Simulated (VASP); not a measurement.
# Sr3Mg (Pm-3m) in VASP: a series of runs

Sr3Mg is run at these levels: PBEsol; tasks: single point.

All numbers are computed with VASP 6.6.1; they aren't measurements. Logs are shortened: lines on timing, memory, paths and dates and some standing lists are left out, and cuts for length are marked.

**1. The cell of the first run**

Symmetry: Pm-3m, No. 221, cubic system. The conventional cell has a = 5.688 Å, b = 5.688 Å, c = 5.688 Å, α = 90.00°, β = 90.00°, γ = 90.00°. Sr (site symmetry 4/mmm) has 8 Sr at 4.02 Å and 4 Mg at 4.02 Å within 5.3 Å. Mg (site symmetry m-3m) has 12 Sr at 4.02 Å within 5.3 Å.

**2. Single point, PBEsol**

INCAR reads:

```
SYSTEM = Sr3Mg
PREC = Accurate ; ENCUT = 520
EDIFF = 1E-7 ; ISMEAR = -1
SIGMA = 0.1 ; LREAL = .FALSE.
LASPH = .TRUE. ; NELM = 80
ALGO = Normal ; ISIF = 2
LWAVE = .FALSE. ; LCHARG = .FALSE.
GGA = PS ; NBANDS = 24
```

KPOINTS reads:

```
Automatic mesh
0
G
  4 4 4
  0 0 0
```

POSCAR reads:

```
Sr3Mg
1.0
    5.6876397660      0.0000000000      0.0000000000
    0.0000000000      5.6876397660      0.0000000000
    0.0000000000      0.0000000000      5.6876397660
Sr Mg
3 1
Direct
    0.5000000000      0.5000000000      0.0000000000
    0.5000000000      0.0000000000      0.5000000000
    0.0000000000      0.5000000000      0.5000000000
    0.0000000000      0.0000000000      0.0000000000
```

Potentials or basis: VASP PAW PBE potentials, release 64 (Sr_sv, Mg).

The run is started by

```bash
$ cat potpaw_PBE.64/Sr_sv/POTCAR potpaw_PBE.64/Mg/POTCAR > POTCAR
$ mpirun -np 1 vasp_std > vasp.out
```

OUTCAR:

```text
SYSTEM = Sr3Mg
   PREC = Accurate
   ENCUT = 520
   EDIFF = 1E-7
   ISMEAR = -1
   LREAL = .FALSE.
   LASPH = .TRUE.
   NELM = 80
   ISIF = 2
   GGA = PS

 ion  position               nearest neighbor table
   1  0.500  0.500  0.000-   2 4.02   3 4.02   4 4.02   2 4.02   3 4.02   2 4.02   4 4.02   2 4.02
                             3 4.02   4 4.02   3 4.02   4 4.02
   2  0.500  0.000  0.500-   1 4.02   3 4.02   4 4.02   1 4.02   4 4.02   1 4.02   3 4.02   1 4.02
                             3 4.02   4 4.02   4 4.02   3 4.02
   3  0.000  0.500  0.500-   1 4.02   2 4.02   4 4.02   1 4.02   4 4.02   2 4.02   4 4.02   4 4.02
                             1 4.02   2 4.02   1 4.02   2 4.02
   4  0.000  0.000  0.000-   1 4.02   2 4.02   3 4.02   2 4.02   3 4.02   1 4.02   3 4.02   3 4.02
                             1 4.02   2 4.02   2 4.02   1 4.02

  LATTYP: Found a simple cubic cell.
 ALAT       =     5.6876397660

  Lattice vectors:

 A1 = (   5.6876397660,   0.0000000000,   0.0000000000)
 A2 = (   0.0000000000,   5.6876397660,   0.0000000000)
 A3 = (   0.0000000000,   0.0000000000,   5.6876397660)

Analysis of symmetry for initial positions (statically):
=====================================================================
 Subroutine PRICEL returns:
 Original cell was already a primitive cell.

 Routine SETGRP: Setting up the symmetry group for a
 simple cubic supercell.

 Subroutine GETGRP returns: Found 48 space group operations
 (whereof 48 operations were pure point group operations)
 out of a pool of 48 trial point group operations.

The static configuration has the point symmetry O_h .

Analysis of symmetry for dynamics (positions and initial velocities):
=====================================================================
 Subroutine PRICEL returns:
 Original cell was already a primitive cell.

 Routine SETGRP: Setting up the symmetry group for a
 simple cubic supercell.

 Subroutine GETGRP returns: Found 48 space group operations
 (whereof 48 operations were pure point group operations)
 out of a pool of 48 trial point group operations.

The dynamic configuration has the point symmetry O_h .

 Subroutine INISYM returns: Found 48 space group operations
 (whereof 48 operations are pure point group operations),
 and found     1 'primitive' translations

----------------------------------------------------------------------------------------

                                     Primitive cell

  volume of cell :     183.9909

  direct lattice vectors                    reciprocal lattice vectors
     5.687639766  0.000000000  0.000000000     0.175819855  0.000000000  0.000000000
     0.000000000  5.687639766  0.000000000     0.000000000  0.175819855  0.000000000
     0.000000000  0.000000000  5.687639766     0.000000000  0.000000000  0.175819855

  length of vectors
     5.687639766  5.687639766  5.687639766     0.175819855  0.175819855  0.175819855

  position of ions in fractional coordinates (direct lattice)
     0.500000000  0.500000000  0.000000000
     0.500000000  0.000000000  0.500000000
     0.000000000  0.500000000  0.500000000
     0.000000000  0.000000000  0.000000000

  ion indices of the primitive-cell ions
   primitive index   ion index
                 1           1
                 2           2
                 3           3
                 4           4

----------------------------------------------------------------------------------------

 KPOINTS: Automatic mesh

Automatic generation of k-mesh.
 Grid dimensions read from file:
 generate k-points for:    4    4    4

 Generating k-lattice:

  Cartesian coordinates                     Fractional coordinates (reciprocal lattice)
     0.043954964  0.000000000  0.000000000     0.250000000  0.000000000  0.000000000
     0.000000000  0.043954964  0.000000000     0.000000000  0.250000000  0.000000000
     0.000000000  0.000000000  0.043954964     0.000000000  0.000000000  0.250000000

  Length of vectors
     0.043954964  0.043954964  0.043954964

  Shift w.r.t. Gamma in fractional coordinates (k-lattice)
     0.000000000  0.000000000  0.000000000

 Subroutine IBZKPT returns following result:
 ===========================================

 Found     10 irreducible k-points:

 Following reciprocal coordinates:
            Coordinates               Weight
  0.000000  0.000000  0.000000      1.000000
  0.250000  0.000000  0.000000      6.000000
  0.500000  0.000000  0.000000      3.000000
  0.250000  0.250000  0.000000     12.000000
  0.500000  0.250000  0.000000     12.000000
  0.500000  0.500000  0.000000      3.000000
  0.250000  0.250000  0.250000      8.000000
  0.500000  0.250000  0.250000     12.000000
  0.500000  0.500000  0.250000      6.000000
  0.500000  0.500000  0.500000      1.000000
   k-points           NKPTS =     10   k-points in BZ     NKDIM =     10   number of bands    NBANDS=     24
   number of dos      NEDOS =    301   number of ions     NIONS =      4
   total plane-waves  NPLWV =  74088
   dimension x,y,z NGX =    42 NGY =   42 NGZ =   42
   dimension x,y,z NGXF=    84 NGYF=   84 NGZF=   84
   ions per type =               3   1
   NGX,Y,Z   is equivalent  to a cutoff of  12.28, 12.28, 12.28 a.u.
   NGXF,Y,Z  is equivalent  to a cutoff of  24.55, 24.55, 24.55 a.u.
 SYSTEM =  Sr3Mg
   PREC   = accura    normal or accurate (medium, high low for compatibility)
   ISTART =      0    job   : 0-new  1-cont  2-samecut
   ICHARG =      2    charge: 1-file 2-atom 10-const
   ISPIN  =      1    spin polarized calculation?
   LNONCOLLINEAR =      F non collinear calculations
   LSORBIT =      F    spin-orbit coupling
   LASPH  =      T    aspherical Exc in radial PAW
   ENCUT  =  520.0 eV  38.22 Ry    6.18 a.u.  10.58 10.58 10.58*2*pi/ulx,y,z
   NELM   =     80;   NELMIN=  2; NELMDL= -5     # of ELM steps
   EDIFF  = 0.1E-06   stopping-criterion for ELM
   LREAL  =      F    real-space projection
   EDIFFG = 0.1E-05   stopping-criterion for IOM
   NSW    =      0    number of steps for IOM
   IBRION =     -1    ionic relax: 0-MD 1-quasi-New 2-CG
   NFREE  =      0    steps in history (QN), initial steepest desc. (CG)
   ISIF   =      2    stress and relaxation
   ISYM   =      2    0-nonsym 1-usesym 2-fastsym
   POTIM  = 0.5000    time-step for ionic-motion
   TEBEG  =    0.0;   TEEND  =   0.0 temperature during run
   PSTRESS=    0.0 pullay stress
   NELECT =      32.0000    total number of electrons
   NUPDOWN=      -1.0000    fix difference up-down
   EMIN   =  10.00;   EMAX   =-10.00  energy-range for DOS
   EFERMI =   0.00;   METHOD = LEGACY
   ISMEAR =    -1;   SIGMA  =   0.10  broadening in eV -4-tet -1-fermi 0-gaus
   EFERMI_NEDOS =   21; number of points for ismear=-14 and -15
   IALGO  =     38    algorithm
   IMIX   =      4    mixing-type and parameters
     AMIX     =   0.40;   BMIX     =  1.00
     AMIX_MAG =   1.60;   BMIX_MAG =  1.00
  volume/ion in A,a.u.               =      46.00       310.41
  Fermi-wavevector in a.u.,A,eV,Ry     =   0.913817  1.726864 11.361711  0.835062
  Thomas-Fermi vector in A             =   2.038373
   LORBIT       =      0    0 simple, 1 ext, 2 COOP (PROOUT), +10 PAW based schemes
   GGA     = PS    functional components
   LHFCALC =     F    Hartree Fock is set to
   AEXX    =    0.0000 exact exchange contribution
   IVDW    =     0    specifies the selected vdW correction
   LEPSILON=     F    determine dielectric tensor
   LRPA    =     F    only Hartree local field effects (RPA)
 non-spin polarized calculation
  energy-cutoff  :      520.00
  volume of cell :      183.99
 maximum number of plane-waves:      4982
   NGX = 21   NGY = 21   NGZ = 21

 number of electron      31.9999999 magnetization

 Free energy of the ion-electron system (eV)
  ---------------------------------------------------
  ext. energy  EPLUGINS =         0.00000000
  ---------------------------------------------------
  free energy    TOTEN  =        -7.18322481 eV

  energy without entropy =       -7.00594365  energy(sigma->0) =       -7.09458423

 E-fermi :   1.5866     XC(G=0):  -7.6632

 val. band max:        1.5746093818   @ k =   0.5000   0.2500   0.2500
 cond. band min:       1.6108971902   @ k =   0.5000   0.5000   0.2500
 fundamental gap:      0.0362878084
 Fermi energy:         1.5866051469

 k-point     1 :       0.0000    0.0000    0.0000
  band No.  band energies     occupation
      1     -34.7828      2.00000
      2     -34.7513      2.00000
      3     -34.7513      2.00000
      4     -16.9033      2.00000
      5     -16.9033      2.00000
      6     -16.9033      2.00000
[... 16 lines left out ...]
     23       4.9284      0.00000
     24       4.9284      0.00000

 k-point     2 :       0.2500    0.0000    0.0000
  band No.  band energies     occupation
      1     -34.7788      2.00000
      2     -34.7553      2.00000
      3     -34.7513      2.00000
      4     -16.8843      2.00000
      5     -16.8843      2.00000
      6     -16.8720      2.00000
[... 16 lines left out ...]
     23       4.4449      0.00000
     24       4.4784      0.00000

 k-point     3 :       0.5000    0.0000    0.0000
  band No.  band energies     occupation
      1     -34.7723      2.00000
      2     -34.7618      2.00000
      3     -34.7513      2.00000
      4     -16.8586      2.00000
      5     -16.8586      2.00000
      6     -16.8004      2.00000
[... 16 lines left out ...]
     23       3.9377      0.00000
     24       3.9971      0.00000
[... 136 lines left out ...]
 k-point     9 :       0.5000    0.5000    0.2500
  band No.  band energies     occupation
      1     -34.7617      2.00000
      2     -34.7617      2.00000
      3     -34.7617      2.00000
      4     -16.9481      2.00000
      5     -16.8806      2.00000
      6     -16.8496      2.00000
[... 16 lines left out ...]
     23       4.2543      0.00000
     24       4.2627      0.00000

 k-point    10 :       0.5000    0.5000    0.5000
  band No.  band energies     occupation
      1     -34.7617      2.00000
      2     -34.7617      2.00000
      3     -34.7617      2.00000
      4     -16.9871      2.00000
      5     -16.8802      2.00000
      6     -16.8802      2.00000
[... 16 lines left out ...]
     23       3.9907      0.00000
     24       4.5906      0.00000

------------------------ aborting loop because EDIFF is reached ----------------------------------------

  FORCE on cell =-STRESS in cart. coord.  units (eV):
  Direction    XX          YY          ZZ          XY          YZ          ZX
  --------------------------------------------------------------------------------------
  -------------------------------------------------------------------------------------
  Total       -1.0091306     -1.0091306     -1.0091306      0.0000000      0.0000000      0.0000000
  in kB       -8.7874266     -8.7874266     -8.7874266      0.0000000      0.0000000      0.0000000
  external PRESSURE =      -8.7874266 kB  Pullay stress =       0.0000000 kB

 VOLUME and BASIS-vectors are now :
 -----------------------------------------------------------------------------
  energy-cutoff  :      520.00
  volume of cell :      183.99
      direct lattice vectors                 reciprocal lattice vectors
     5.687639766  0.000000000  0.000000000     0.175819855  0.000000000  0.000000000
     0.000000000  5.687639766  0.000000000     0.000000000  0.175819855  0.000000000
     0.000000000  0.000000000  5.687639766     0.000000000  0.000000000  0.175819855

 POSITION                                       TOTAL-FORCE (eV/Angst)
 -----------------------------------------------------------------------------------
      2.84382      2.84382      0.00000         0.000000      0.000000      0.000000
      2.84382      0.00000      2.84382         0.000000      0.000000      0.000000
      0.00000      2.84382      2.84382         0.000000      0.000000      0.000000
      0.00000      0.00000      0.00000         0.000000      0.000000      0.000000
 -----------------------------------------------------------------------------------
    total drift:                                0.000000     -0.000000     -0.000000

  FREE ENERGIE OF THE ION-ELECTRON SYSTEM (eV)
  ---------------------------------------------------
  free  energy   TOTEN  =        -7.1832248127 eV

  energy  without entropy=       -7.0059436464  energy(sigma->0) =       -7.09458423
```

Run time: 1.7 min. Hardware: 1 thread of AMD EPYC 7R13, shared host; peak memory 0.23 GiB.

What came out:

```yaml
Free_energy: -7.1832 eV
Pressure: -0.9 GPa
Band_gap_on_the_k_mesh: zero (bands 16 and 17 overlap by 0.50 eV)
```

Caveat: the PAW data sets were made with another functional, which shifts forces and pressure a little.

(Continued in part 2 of 2.)

The gap in the log of VASP goes by the Fermi energy; the results here count the filled bands.